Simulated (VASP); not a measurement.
# Ti7W (a cell with a defect) in VASP: further runs, part 2 of 2

VASP 6.6.1.

## (5) Single point, PBE (grid = ENCUT=400 dk=0.45 cell=2x2x1 ISMEAR=1 SIGMA=0.1 LREAL=Auto EDIFF=1e-06)

Contents of INCAR:

```
ALGO     = Fast           # electronic algorithm
EDIFF    = 1E-6           # SCF threshold, eV
ENCUT    = 400            # plane-wave cutoff, eV
GGA      = PE             # functional
ISIF     = 2              # what is computed and relaxed
ISMEAR   = 1              # smearing method
LASPH    = True           # aspherical terms in the spheres
LCHARG   = False          # write CHGCAR
LREAL    = Auto         
LWAVE    = False          # write WAVECAR
NBANDS   = 57             # bands
NELM     = 120            # most SCF steps
PREC     = Accurate       # precision mode
SIGMA    = 0.1            # smearing width, eV
```

Contents of KPOINTS:

```
k-points
0
Gamma
  3 3 3
```

Contents of POSCAR:

```
Ti7W
1.0
    5.9000000000      0.0000000000      0.0000000000
   -2.9500000000      5.1095498824      0.0000000000
    0.0000000000      0.0000000000      4.6800000000
W Ti
1 7
Direct
    0.3333333334      0.1666666666      0.7500000000
    0.3333333334      0.6666666666      0.7500000000
    0.8333333333      0.1666666666      0.7500000000
    0.8333333333      0.6666666666      0.7500000000
    0.1666666666      0.3333333334      0.2500000000
    0.1666666666      0.8333333333      0.2500000000
    0.6666666666      0.3333333334      0.2500000000
    0.6666666666      0.8333333333      0.2500000000
```

Potentials or basis: VASP PAW PBE potentials, release 64 (W_sv, Ti_sv).

On the command line:

```bash
> cat potpaw_PBE.64/W_sv/POTCAR potpaw_PBE.64/Ti_sv/POTCAR > POTCAR
> mpirun -np 1 vasp_std > vasp.out
```

OUTCAR:

```text
EDIFF = 1E-6
   ENCUT = 400
   GGA = PE
   ISIF = 2
   ISMEAR = 1
   LASPH = True
   LREAL = Auto
   NELM = 120
   PREC = Accurate

 Found      6 irreducible k-points:

 Following reciprocal coordinates:
            Coordinates               Weight
  0.000000  0.000000  0.000000      1.000000
  0.333333 -0.000000  0.000000      6.000000
  0.333333  0.333333  0.000000      2.000000
  0.000000  0.000000  0.333333      2.000000
  0.333333 -0.000000  0.333333     12.000000
  0.333333  0.333333  0.333333      4.000000
   k-points           NKPTS =      6   k-points in BZ     NKDIM =      6   number of bands    NBANDS=     57
   number of dos      NEDOS =    301   number of ions     NIONS =      8
   total plane-waves  NPLWV =  51200
   dimension x,y,z NGX =    40 NGY =   40 NGZ =   32
   dimension x,y,z NGXF=    80 NGYF=   80 NGZF=   64
   ions per type =               1   7
   NGX,Y,Z   is equivalent  to a cutoff of  11.27, 11.27, 11.37 a.u.
   NGXF,Y,Z  is equivalent  to a cutoff of  22.54, 22.54, 22.73 a.u.
 SYSTEM =  unknown system
   PREC   = accura    normal or accurate (medium, high low for compatibility)
   ISTART =      0    job   : 0-new  1-cont  2-samecut
   ICHARG =      2    charge: 1-file 2-atom 10-const
[... 65 lines left out ...]
  band No.  band energies     occupation
      1     -65.2805      2.00000
      2     -48.5123      2.00000
      3     -48.4224      2.00000
      4     -48.4224      2.00000
      5     -48.4090      2.00000
      6     -48.3793      2.00000
[... 349 lines left out ...]
     56       8.8480     -0.00000
     57       9.4049     -0.00000

------------------------ aborting loop because EDIFF is reached ----------------------------------------

  FORCE on cell =-STRESS in cart. coord.  units (eV):
  Direction    XX          YY          ZZ          XY          YZ          ZX
  --------------------------------------------------------------------------------------
  -------------------------------------------------------------------------------------
  Total       -4.3201200     -4.3201200     -3.6099996     -0.0000000      0.0000000     -0.0000000
  in kB      -49.0598120    -49.0598120    -40.9955981     -0.0000000      0.0000000     -0.0000000
  external PRESSURE =     -46.3717407 kB  Pullay stress =       0.0000000 kB

 VOLUME and BASIS-vectors are now :
 -----------------------------------------------------------------------------
  energy-cutoff  :      400.00
  volume of cell :      141.08
      direct lattice vectors                 reciprocal lattice vectors
     5.900000000  0.000000000  0.000000000     0.169491525  0.097855978  0.000000000
    -2.950000000  5.109549882  0.000000000     0.000000000  0.195711956  0.000000000
     0.000000000  0.000000000  4.680000000     0.000000000  0.000000000  0.213675214

 POSITION                                       TOTAL-FORCE (eV/Angst)
 -----------------------------------------------------------------------------------
      1.47500      0.85159      3.51000        -0.000000     -0.000000      0.000000
      0.00000      3.40637      3.51000         0.032737      0.018901      0.000000
      4.42500      0.85159      3.51000        -0.000000     -0.037801     -0.000000
      2.95000      3.40637      3.51000        -0.032737      0.018901      0.000000
     -0.00000      1.70318      1.17000         0.392600     -0.226668     -0.000000
     -1.47500      4.25796      1.17000         0.000000      0.453336     -0.000000
      2.95000      1.70318      1.17000        -0.392600     -0.226668      0.000000
      1.47500      4.25796      1.17000        -0.000000      0.000000      0.000000
 -----------------------------------------------------------------------------------
    total drift:                                0.000009     -0.000003      0.000000

  FREE ENERGIE OF THE ION-ELECTRON SYSTEM (eV)
  ---------------------------------------------------
  free  energy   TOTEN  =       -66.9169634145 eV

  energy  without entropy=      -66.8921224923  energy(sigma->0) =      -66.90868311
```

stdout:

```text
POSCAR found type information on POSCAR W Ti
 POSCAR found :  2 types and       8 ions
 scaLAPACK will be used
 -----------------------------------------------------------------------------
|                                                                             |
|                                                                             |
|     You have a (more or less) 'small supercell' and for smaller cells       |
|     it is recommended to use the reciprocal-space projection scheme!        |
|     The real-space optimization is not efficient for small cells and it     |
|     is also less accurate ...                                               |
|     Therefore, set LREAL=.FALSE. in the INCAR file.                         |
|                                                                             |
 -----------------------------------------------------------------------------

 LDA part: xc-table for (Slater+PW92), standard interpolation
 POSCAR, INCAR and KPOINTS ok, starting setup
 FFT: planning ... GRIDC
 FFT: planning ... GRID_SOFT
 FFT: planning ... GRID
 WAVECAR not read
 entering main loop
WARNING in EDDRMM: call to ZHEGV failed, returncode =   8  4     25
WARNING in EDDRMM: call to ZHEGV failed, returncode =   8  4     33
WARNING in EDDRMM: call to ZHEGV failed, returncode =   8  4     39
WARNING in EDDRMM: call to ZHEGV failed, returncode =   6  3     41
WARNING in EDDRMM: call to ZHEGV failed, returncode =   8  4     49
WARNING in EDDRMM: call to ZHEGV failed, returncode =   8  4     52
```

The run converged, but some of its settings lie outside the range that counts as converged, so its numbers aren't taken as properties of the crystal.

What came out:

```
Free energy            : -66.9170 eV
Pressure               : -4.6 GPa
Largest force          : 0.453 eV/Å
Band gap on the k mesh : none (metal or under the smearing width)
```

Caveat: the k mesh is coarse (spacing up to 0.45 Å⁻¹), so the values aren't converged.

## (6) Single point, PBE (grid = ENCUT=340 dk=0.35 cell=2x2x1 ISMEAR=1 SIGMA=0.1 LREAL=Auto EDIFF=1e-06)

INCAR: that of step 5 with these lines changed.

```diff
@@ -2,3 +2,3 @@
 EDIFF    = 1E-6           # SCF threshold, eV
-ENCUT    = 400            # plane-wave cutoff, eV
+ENCUT    = 340            # plane-wave cutoff, eV
 GGA      = PE             # functional
```

Contents of KPOINTS:

```
k-points
0
Gamma
  4 4 4
```

POSCAR is that of step 5.

Potentials or basis: VASP PAW PBE potentials, release 64 (W_sv, Ti_sv).

On the command line:

```bash
> cat potpaw_PBE.64/W_sv/POTCAR potpaw_PBE.64/Ti_sv/POTCAR > POTCAR
> mpirun -np 1 vasp_std > vasp.out
```

These settings aren't checked as converged: the numbers below hold their error.

What came out:

| Property | Result |
| --- | --- |
| Free energy | -66.9127 eV |
| Pressure | -4.4 GPa |
| Largest force | 0.298 eV/Å |
| Band gap on the k mesh | none (metal or under the smearing width) |

Caveat: the cutoff is under 1.25 times the usual one of these potentials, so pressure, stress and relaxed cells hold a basis-set (Pulay) error.
